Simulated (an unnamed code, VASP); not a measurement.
## Cross-check of As between VASP and the unnamed code

One calculation is typed for both programs; each brings its own data sets and cutoff. How far apart do they land? The cell is taken from a series of runs on this material, whose earlier steps may have relaxed or scaled it; both programs get it as it stands.

Method: plane waves, with VASP 6.6.1 beside it; relaxation of cell and atoms at PBEsol, in the unnamed code.

## Step 1: Starting point

Symmetry: Imma, No. 74, orthorhombic system. Conventional cell: a = 3.796 Å, b = 10.776 Å, c = 3.824 Å, α = 90.00°, β = 90.00°, γ = 90.00°. Nearest to As lie 6 As at 2.60 to 2.79 Å. Nearest to As lie 6 As at 2.69 Å.

Structure file:

```xyz
4
Lattice="-1.8979 5.3880 1.9120 1.8979 -5.3880 1.9120 1.8979 5.3880 -1.9120" Properties=species:S:1:pos:R:3 pbc="T T T"
As    1.8979    2.6940   -0.0673
As    0.0000    2.6940    1.9794
As    1.8979    0.0000    0.0000
As    0.0000    0.0000    1.9120
```

## Step 2: VASP: relaxation of cell and atoms, PBEsol

The relaxed volume is the usual yardstick between codes: its relative difference is about their pressure difference at one cell divided by the bulk modulus.

Lines of VASP's logs that name or quote its potential files are left out.

File INCAR:

```
SYSTEM = As
PREC = Accurate
ENCUT = 500
EDIFF = 1E-07
NELM = 120
ISMEAR = 1
SIGMA = 0.15
LREAL = .FALSE.
ALGO = Normal
GGA = PS
NBANDS = 16
LORBIT = 11
LWAVE = .FALSE.
LCHARG = .FALSE.
ISIF = 3
IBRION = 2
NSW = 80
EDIFFG = -0.005
LASPH = .TRUE.
GGA_COMPAT = .FALSE.
NELMIN = 4
KPAR = 2
```

File POSCAR:

```
As
1.0
   -1.8979190000      5.3880480000      1.9120400000
    1.8979190000     -5.3880480000      1.9120400000
    1.8979190000      5.3880480000     -1.9120400000
As
4
Direct
    0.2323968118      0.4823968118      0.7500000000
    0.7676031882      0.5176031882      0.2500000000
    0.0000000000      0.5000000000      0.5000000000
    0.5000000000      0.5000000000      0.0000000000
```

File KPOINTS:

```
Automatic mesh
0
Gamma
14 14 14
0 0 0
```

Potentials, in the order of the species: As (PBE family, release 64).

Launch:

```
> mpirun -np 2 vasp_std
```

Numbers of over 12 decimals in the logs are rounded to 6 here.

Output:

```text
[banner, memory and clock lines left out]
running    2 mpi-ranks, on    1 nodes
 distrk:  each k-point on    1 cores,    2 groups
 distr:  one band on    1 cores,    1 groups

 POSCAR found type information on POSCAR As
 POSCAR found :  1 types and       4 ions
|                                                                             |
|               ----> ADVICE to this user running VASP <----                  |
|                                                                             |
|     You enforced a specific xc type in the INCAR file but a different       |
|     [... a line on the potential file left out ...]
|     I HOPE YOU KNOW WHAT YOU ARE DOING!                                     |
|                                                                             |

 LDA part: xc-table for (Slater+PW92), standard interpolation
 POSCAR, INCAR and KPOINTS ok, starting setup
 FFT: planning ... GRIDC
 FFT: planning ... GRID_SOFT
 FFT: planning ... GRID
 WAVECAR not read
 entering main loop
       N       E                     dE             d eps       ncg     rms          rms(c)
DAV:   1     0.668416325478E+02    0.66842E+02   -0.81015E+03 13696   0.103E+03
DAV:   2    -0.161710099042E+02   -0.83013E+02   -0.80425E+02 19184   0.156E+02
DAV:   3    -0.201244452758E+02   -0.39534E+01   -0.39158E+01 17296   0.368E+01
DAV:   4    -0.201483805052E+02   -0.23935E-01   -0.23922E-01 16872   0.320E+00
DAV:   5    -0.201485143993E+02   -0.13389E-03   -0.13387E-03 17136   0.229E-01    0.445E+00
DAV:   6    -0.201380537043E+02    0.10461E-01   -0.13378E-03 16536   0.291E-01    0.263E+00
DAV:   7    -0.201317007185E+02    0.63530E-02   -0.35412E-03 16416   0.462E-01    0.934E-02
DAV:   8    -0.201317745572E+02   -0.73839E-04   -0.12608E-04 18000   0.756E-02    0.155E-02
DAV:   9    -0.201317795157E+02   -0.49585E-05   -0.64623E-06 16848   0.185E-02    0.359E-03
DAV:  10    -0.201317794024E+02    0.11328E-06   -0.78894E-07 17992   0.537E-03    0.120E-03
DAV:  11    -0.201317794959E+02   -0.93488E-07   -0.12240E-07 13000   0.214E-03
   1 F= -.20131779E+02 E0= -.20131307E+02  d E =-.201318E+02
[... from here on, the cycles between the ionic steps are left out ...]
   2 F= -.20132296E+02 E0= -.20131892E+02  d E =-.516775E-03
   3 F= -.20132398E+02 E0= -.20131969E+02  d E =-.618266E-03
   4 F= -.20132444E+02 E0= -.20132037E+02  d E =-.462173E-04
   5 F= -.20132445E+02 E0= -.20132042E+02  d E =-.473050E-04
   6 F= -.20132456E+02 E0= -.20132051E+02  d E =-.108403E-04
   7 F= -.20132478E+02 E0= -.20132069E+02  d E =-.331088E-04
   8 F= -.20132475E+02 E0= -.20132068E+02  d E =-.301683E-04
 curvature:   1.35 expect dE= 0.193E-04 dE for cont linesearch  0.372E-05
 ZBRENT: bracketing found
 ZBRENT: interpolating
 opt :   6.4722  next Energy=   -20.132485 (dE=-0.395E-04)
 bond charge predicted
       N       E                     dE             d eps       ncg     rms          rms(c)
DAV:   1    -0.201324797412E+02   -0.45725E-05   -0.28699E-03 14552   0.281E-01    0.217E-02
DAV:   2    -0.201324869289E+02   -0.71876E-05   -0.12215E-04 17520   0.621E-02    0.121E-02
DAV:   3    -0.201324851034E+02    0.18254E-05   -0.27180E-06 16696   0.924E-03    0.473E-03
DAV:   4    -0.201324849008E+02    0.20265E-06   -0.73026E-07 17776   0.465E-03    0.114E-03
DAV:   5    -0.201324848827E+02    0.18053E-07   -0.24291E-08  8528   0.950E-04
   9 F= -.20132485E+02 E0= -.20132075E+02  d E =-.398164E-04
 curvature:  -2.33 expect dE=-0.106E-04 dE for cont linesearch -0.744E-08
 trial: gam= 0.36537 g(F)=  0.140E-05 g(S)=  0.314E-05 ort = 0.210E-06 (trialstep = 0.207E+01)
 search vector abs. value=  0.654E-05
 reached required accuracy - stopping structural energy minimisation
```

OUTCAR, selected parts (step 2):

```text
ion  position               nearest neighbor table
   1  0.232  0.482  0.750-   2 2.60   2 2.60   4 2.69   3 2.69   2 2.79   2 2.79
   2  0.768  0.518  0.250-   1 2.60   1 2.60   4 2.69   3 2.69   1 2.79   1 2.79
   3  0.000  0.500  0.500-   4 2.69   4 2.69   4 2.69   4 2.69   2 2.69   1 2.69
   4  0.500  0.500  0.000-   3 2.69   3 2.69   3 2.69   3 2.69   2 2.69   1 2.69

  LATTYP: Found a body centered orthorhombic cell.
 ALAT       =     3.7958380000
 B/A-ratio  =     1.0074402543
 C/A-ratio  =     2.8389241058

 Subroutine GETGRP returns: Found  8 space group operations
 (whereof  4 operations were pure point group operations)

The static configuration has the point symmetry C_2h.
 The point group associated with its full space group is D_2h.

 Found    428 irreducible k-points:

   k-points           NKPTS =    428   k-points in BZ     NKDIM =    428   number of bands    NBANDS=     16

   dimension x,y,z NGX =    48 NGY =   48 NGZ =   48
   dimension x,y,z NGXF=    96 NGYF=   96 NGZF=   96

   ENCUT  =  500.0 eV  36.75 Ry    6.06 a.u.  10.98 10.98 10.98*2*pi/ulx,y,z

   NELECT =      20.0000    total number of electrons

 k-points in reciprocal lattice and weights: Automatic mesh
   0.00000000  0.00000000  0.00000000       0.000
   0.07142857  0.00000000  0.00000000       0.001
   0.14285714  0.00000000  0.00000000       0.001
   0.21428571 -0.00000000  0.00000000       0.001
   0.28571429  0.00000000  0.00000000       0.001
   0.35714286  0.00000000 -0.00000000       0.001
   0.42857143 -0.00000000  0.00000000       0.001
   0.50000000  0.00000000  0.00000000       0.001
   0.00000000  0.07142857  0.00000000       0.001
[...]
-0.42857143 -0.42857143  0.42857143       0.001
   0.50000000  0.50000000  0.50000000       0.000

 average (electrostatic) potential at core
       1 -48.9678       2 -48.9678       3 -48.9628       4 -48.9628

 E-fermi :   5.9028

 k-point     1 :       0.0000    0.0000    0.0000
  band No.  band energies     occupation
    ...
      5      -1.1528      2.00000
      6       2.5307      2.00000
      7       2.5471      2.00000
      8       2.5911      2.00000
      9       2.6078      2.00000
     10       8.9448      0.00000
     11       8.9566      0.00000
     12       9.0297      0.00000
     13       9.4220      0.00000
     14      10.0190      0.00000
    ...

 k-point     2 :       0.0714    0.0000    0.0000
  band No.  band energies     occupation
    ...
      5      -1.0702      2.00000
      6       2.4885      2.00000
      7       2.5707      2.00000
      8       2.7616      2.00000
      9       2.8393      2.00000
     10       8.3501     -0.00000
     11       9.0692      0.00000
     12       9.3386      0.00000
     13       9.6422      0.00000
     14       9.6433      0.00000
    ...

 k-point     3 :       0.1429    0.0000    0.0000
  band No.  band energies     occupation
    ...
      5      -0.8295      2.00000
      6       2.5284      2.00000
      7       2.7785      2.00000
      8       3.0556      2.00000
      9       3.3155      2.00000
     10       7.5619     -0.00000
     11       8.8065     -0.00000
     12       8.8345     -0.00000
     13       9.4982      0.00000
     14       9.9361      0.00000
    ...

  Total       -0.0155874     -0.0018495     -0.0037830      0.0000000      0.0000000      0.0000000
  in kB       -0.3178671     -0.0377163     -0.0771451      0.0000000      0.0000000      0.0000000
  external PRESSURE =      -0.1442428 kB  Pullay stress =       0.0000000 kB

  energy-cutoff  :      500.00
  volume of cell :       78.57
      direct lattice vectors                 reciprocal lattice vectors
    -1.906010087  5.383556673  1.914181997     0.000000000  0.092875404  0.261208182
     1.906010087 -5.383556673  1.914181997     0.262328098  0.000000000  0.261208182
     1.906010087  5.383556673 -1.914181997     0.262328098  0.092875404  0.000000000

 POSITION                                       TOTAL-FORCE (eV/Angst)
 -----------------------------------------------------------------------------------
      1.90601      2.69178     -0.07045        -0.000000     -0.000000     -0.003804
      0.00000      2.69178      1.98463         0.000000      0.000000      0.003804
      1.90601      0.00000      0.00000         0.000000      0.000000      0.000000
      0.00000      0.00000      1.91418         0.000000      0.000000     -0.000000
 -----------------------------------------------------------------------------------
    total drift:                                0.000000     -0.000000     -0.000000

  FREE ENERGIE OF THE ION-ELECTRON SYSTEM (eV)
  ---------------------------------------------------
  free  energy   TOTEN  =       -20.1324848827 eV

  energy  without entropy=      -20.1312545076  energy(sigma->0) =      -20.13207476

 reached required accuracy - stopping structural energy minimisation

 total charge
# of ion       s       p       d       tot
------------------------------------------
    1        1.299   1.333   0.057   2.690
    2        1.299   1.333   0.057   2.690
    3        1.301   1.325   0.056   2.682
    4        1.301   1.325   0.056   2.682
--------------------------------------------------
tot          5.200   5.317   0.227  10.743

[... 3 further parts left out ...]
```

The run keeps the 8 symmetry operations of its start, so it cannot find a distortion of lower symmetry.

## Step 3: unnamed code: relaxation of cell and atoms, PBEsol

The unnamed code runs on its default PAW (the set named soft_2) files.

The same cell, functional, mesh and smearing now go to the unnamed code, which takes its cutoff from its data sets.

File input.yaml:

```yaml
crystal:
  lattice:
    - [-1.8979190886, 5.3880477439, 1.9120396683]
    - [1.8979190886, -5.3880477439, 1.9120396683]
    - [1.8979190886, 5.3880477439, -1.9120396683]
  atoms:
    - { symbol: As, position: [0.2323966804, 0.4823966804, 0.75] }
    - { symbol: As, position: [0.7676033196, 0.5176033196, 0.25] }
    - { symbol: As, position: [0.0, 0.5, 0.5] }
    - { symbol: As, position: [0.5, 0.5, 0.0] }
kpoints:
  mp_grid: { grid: [14, 14, 14] }
hamiltonian:
  xc: pbesol
scf:
  occupations: { method: methfessel_paxton, width: 0.15 }
output:
  forces: true
  stress: true
  eigenvalues: true
relax:
  adjacent_minimum: "off"
  f_tol: 0.001
  max_steps: 60
  cell: { stress_tol: 0.01 }
```

Launch:

```
> dft run input.yaml --threads 4 --pin off --max-ram 7168MiB --backend cpu --events-out ev --progress --plain --runs-dir out
```

Output:

```text
basis.fft_grid_basis auto: the FFT boxes are laid along the combinations [[1, 1, 0], [0, 1, 1], [0, 0, 1]] of the cell's own vectors, 3.824, 3.796 and 6.024 Å long. The dense box has 27×27×45 points. Along the cell's own vectors, as sized, it would have 45×45×45, 2.78 times as many. Of the 8 symmetry operations that the crystal satisfies within crystal.symmetry.tolerance (time reversal apart; of a slab, those that ke [...]
Engine: dft, aarch64-unknown-linux-gnu
Pseudopotentials: kind: paw
Pseudopotential: As, paw, valence charge 15, recommended cutoff 420 eV (normal), As.paw
Functional definition: PBEsol
  exchange = pbesol_x
  correlation = pbesol_c
Crystal: 4 atoms, lattice volume = 78.211 Å³
Basis set: ecut = 420 eV, 1535 PW (Γ), FFT grids on a1+a2, a2+a3, a3, exchange–correlation on 54×54×90 points (8 copies of the dense FFT grid, shifted against one another)
Bands: 36, of which v1, the nominal top of the filled ones, is band 30 counted from 1 (29 counted from 0)
Symmetry: 8 space group operations
Space group: Imma (ITA 74), of the structure as read, at distance tolerance 4.3e-5 Å
k-points: 428 of 2744
Non-local potential: As, projectors of the file, l = 0: 2, l = 1: 2, l = 2: 3, l = 3: 1
PAW form: soft (Blöchl's): semilocal exchange-correlation on the pseudo side does not see the compensation charge
PAW frozen core: As, regenerated for the run's functional, and the local potential with it (the file was generated under x = pbe(κ = 0.804, μ = 0.219515), c = pbe(β = 0.066725))
PAW one-centre angular grid: As, 590 points (default); XC on 64 Gauss nodes
Initial density: superposition of atomic densities (neutral atoms: chi_scale 0, normalization atom), corrected by the library's trained network
Initial wavefunctions: pseudopotential atomic-orbital guess
Functional: x = pbesol(κ = 0.804, μ = 0.123457), c = pbesol(β = 0.046)
SCF iter   1: F=—  HF=-19251.781043 eV  |F-HF|=—  |Δ(HF+E_count)|=         —  Δρ=1.33e-3  dr2=9.07e-4  ethr=1.77e-3  ⟨swp⟩=5.3  Hψ=55611  notcnv=0
preconditioner: auto → Kerker (q_TF=auto, 2.610 Å⁻¹)  [metal: Δε(μ)=0.006 eV  Ē_g=9.586 eV  σ=0.150 eV  W_gap=0.03  n_scr=32 (ndim 8)  ℏωp=18.8 eV  f_vac=0.001  D(μ)=2.02/eV (n_scr^D=10)]
SCF iter   2: F=—  HF=-19251.779289 eV  |F-HF|=—  |Δ(HF+E_count)|=   1.75e-3  S|Δr|=    0.00e0  Δρ=7.94e-4  dr2=3.63e-4  ethr=1.51e-6  ⟨swp⟩=2.0  Hψ=31694  notcnv=0
SCF iter   3: F=—  HF=-19251.779344 eV  |F-HF|=—  |Δ(HF+E_count)|=   5.52e-5  S|Δr|=    0.00e0  Δρ=4.23e-4  dr2=1.20e-4  ethr=6.06e-7  ⟨swp⟩=1.0  Hψ=14945  notcnv=0
SCF iter   4: F=—  HF=-19251.779365 eV  |F-HF|=—  |Δ(HF+E_count)|=   2.08e-5  S|Δr|=    0.00e0  Δρ=6.20e-5  dr2=2.72e-6  ethr=2.00e-7  ⟨swp⟩=2.0  Hψ=19239  notcnv=0
SCF iter   5: F=—  HF=-19251.779366 eV  |F-HF|=—  |Δ(HF+E_count)|=   1.19e-6  S|Δr|=    0.00e0  Δρ=1.23e-5  dr2=1.46e-7  ethr=4.53e-9  ⟨swp⟩=2.0  Hψ=26515  notcnv=0
SCF iter   6: F=-19251.779366 eV  HF=-19251.779366 eV  |F-HF|=6.29e-8  |Δ(HF+E_count)|=   5.59e-8  S|Δr|=    0.00e0  Δρ=5.09e-6  dr2=3.35e-8  ethr=1.67e-10  ⟨swp⟩=6.7  Hψ=63948  notcnv=0
SCF 1 converged in 6 iterations: F = -19251.779366 eV  dr2 = 3.35e-8
  greatest PAW one-centre occupation: 0.999 electrons in one spin orbital (limit 2), on the As atom at site 3 (counted from 0), in its partial waves of l = 2
relax step   1: F+E_penalty+E_count = -19251.77936626 eV  Δ(F+E_penalty+E_count) = +0.000e0 eV  max|allowed force component| = 1.729e-2 eV/Å  Δτ_max = 0.0000 Å  P = +0.035 GPa  Ω = 78.211 Å³  (6 SCF iters, dr2 threshold 1.00e-7 eV, accepted)
[...]
relax step   5: F+E_penalty+E_count = -19251.77993028 eV  Δ(F+E_penalty+E_count) = -4.643e-5 eV  max|allowed force component| = 3.415e-4 eV/Å  Δτ_max = 0.0046 Å  P = -0.006 GPa  Ω = 78.409 Å³  energy of the carried Pulay correction = -3.425e-5 eV  (6 SCF iters, dr2 threshold 1.31e-8 eV, accepted)
[...]
relax step   6: F+E_penalty+E_count = -19251.77993249 eV  Δ(F+E_penalty+E_count) = -2.202e-6 eV  max|allowed force component| = 5.187e-5 eV/Å  Δτ_max = 0.0003 Å  P = +0.000 GPa  Ω = 78.409 Å³  energy of the carried Pulay correction = -3.420e-5 eV  (5 SCF iters, dr2 threshold 6.66e-10 eV, accepted)
[...]
relax step   7: F+E_penalty+E_count = -19251.77996634 eV  Δ(F+E_penalty+E_count) = -3.385e-5 eV  max|allowed force component| = 4.588e-5 eV/Å  Δτ_max = 0.0000 Å  P = +0.000 GPa  Ω = 78.409 Å³  stress off target by 2.74e-3 GPa  SCF on the basis re-selected at this cell (its energy is not comparable with the rows above)  (6 SCF iters)
basis re-selected at this cell: Δ(F+E_penalty+E_count) = -3.385e-5 eV, ΔP = +0.000 GPa vs the last step (what re-selecting the basis moved, of the pressure what is left beyond the Pulay correction that the steps carried, after the strain that the cell walked since its last selection, with what the two solves' SCF thresholds leave and, on support functions, any second-order correction that the steps lacked; it is no m [...]
SCF converged after 6 iterations
Stability not checked: this state was not tested for a lower state beside it, because cold or Methfessel-Paxton smearing, or corrected tetrahedra, fill the levels in a way that the test cannot read (fill_not_monotonic; see scf.lower_state_search)
Free energy (F): -19251.779966 eV
Harris-Foulkes:  -19251.779966 eV  (|F-HF|=3.64e-12)
Internal energy: -19251.778578 eV  (E = F + TS)
E sigma→0 (E₀):  -19251.779619 eV
Entropy (-TS):   -0.001388 eV (-0.347 meV/atom)
Fermi energy:    11.731300 eV
--- Per-component energies (eV) ---
  E_band       = -860.008242
  E_kinetic    = 411.774775
  E_local      = -6183.985205  (includes V_loc(G=0)·N_el)
  E_nonlocal   = -2673.116607
  E_hartree    = 3488.404727
  E_xc         = -315.844571
  E_vxc        = -318.276737  (∫ρ·V_xc dr)
  E_paw        = -7170.377043  (= ΣΔE_a)
  E_vpaw       = 926.786045  (= ΣTr[D̂ρ^β])
  E_aug_tail   = 0.000029  (compensation charges beyond the density's cutoff)
  E_ewald      = -6812.500397
  E_core_change = 3.865715  (= ΣΔE_core)
  E_smearing   = -0.001388  (= −TS)
  E_closure    = 0.000000  (closes the sum)
  Σ components = -19251.779966   (vs F -19251.779966, Δ=0.00e0)
--- Forces (eV/Å), atoms counted from 1 ---
  atom   1  As     0.00000000     0.00000000    -0.00004588
  atom   2  As     0.00000000     0.00000000     0.00004588
  atom   3  As     0.00000000     0.00000000     0.00000000
  atom   4  As     0.00000000     0.00000000     0.00000000
  max |Σ_I F_I| component: 0.00e0 eV/Å
--- Stress (GPa, compression-positive) ---
       -0.001985       0.000000       0.000000
        0.000000       0.002744       0.000000
        0.000000       0.000000       0.000139
  P = ⅓ Tr σ = 0.0003 GPa (0.003 kbar)
--- Band table (eV; the first three rows and the last of 428) ---
  k-point 0: bands = [... 26 lower, 8.3503, 8.4107, 8.4542, 14.7561, 14.7880, 14.7903, 15.2619, 15.8466, ... 2 higher]
  k-point 1: bands = [... 26 lower, 8.3851, 8.5724, 8.6678, 14.1832, 14.8358, 15.1757, 15.4915, 15.5441, ... 2 higher]
  k-point 2: bands = [... 26 lower, 8.5699, 8.8711, 9.1119, 13.3997, 14.5463, 14.8282, 15.3359, 15.7262, ... 2 higher]
  k-point 427: bands = [... 26 lower, 9.2109, 9.2442, 9.8553, 9.8931, 9.9606, 13.9248, 16.6262, 16.7916, ... 2 higher]
--- Relaxed structure (6 steps of the walk, 6 accepted, 1 SCFs on fresh bases) ---
  F+E_penalty+E_count = -19251.77996634 eV   max|allowed force component| = 4.588e-5 eV/Å   (the final SCF, on the basis selected at the relaxed cell)
  cell:  # Å, volume = 78.4090 Å³
    - [-1.901868, 5.380021, 1.915764]
    - [1.901868, -5.380021, 1.915764]
    - [1.901868, 5.380021, -1.915764]
  atoms:
    - { symbol: As, position: [0.228531, 0.478531, 0.75] }
    - { symbol: As, position: [0.771469, 0.521469, 0.250000] }
    - { symbol: As, position: [0, 0.5, 0.5] }
    - { symbol: As, position: [0.500000, 0.500000, 0] }
```

Run time: 1.7 min. Hardware: 4 threads of Arm Neoverse V1, shared host; peak memory 1.1 GiB.

In the SCF lines HF is the Harris–Foulkes energy and dr2 the Hartree energy of the density residual, in eV; the loop may stop once dr2 is under the threshold and the program's other checks hold. Hψ counts applications of the Hamiltonian.

## Step 4: Comparison

Known differences besides the PAW data sets themselves: the data sets differ in valence electrons: 60 a cell in the unnamed code, 20 in VASP; the data sets hold 60 valence electrons in the unnamed code (default PAW (the set named soft_2) files) and 20 in VASP; the cutoff is 420 eV in the unnamed code and 500 eV in VASP; the unnamed code makes its cores anew for this functional, VASP keeps those of its PBE data sets; the unnamed code adds a Pulay correction to the stress that steers its cell, VASP none. Total energies have different zeros and are not compared.

Both answers:

```tsv
quantity	unnamed code	VASP	difference
volume (Å³)	78.41	78.57	-0.20 %
edge a after relaxation, in the typed setting (Å)	6.019	6.023	-0.07 %
```

## Step 5: What came out

| Item | Value |
| --- | --- |
| difference in volume (relaxation of cell and atoms, PBEsol) | -0.20 % |

What this shows: The difference in volume is -0.20 % (relaxation of cell and atoms, PBEsol), within the 1.2 % picked in this series as the mark of a large difference, as far as the stopping tolerances let one tell. Differences of this kind measure data sets and numerical settings, not the functional's error against experiment.

[Lines on the potential files, build, host, timing and source positions are cut from VASP's logs without a mark.]

[Logs are printed without paths, hosts, clocks, repeated set-up lines and the standing remarks that a program may print on its own settings, such as how far it seeks lower states.]

[Hosts, paths, dates, database ids (printed as entryN), source tags and the programs' standing remarks are cut or masked in the printed files.]
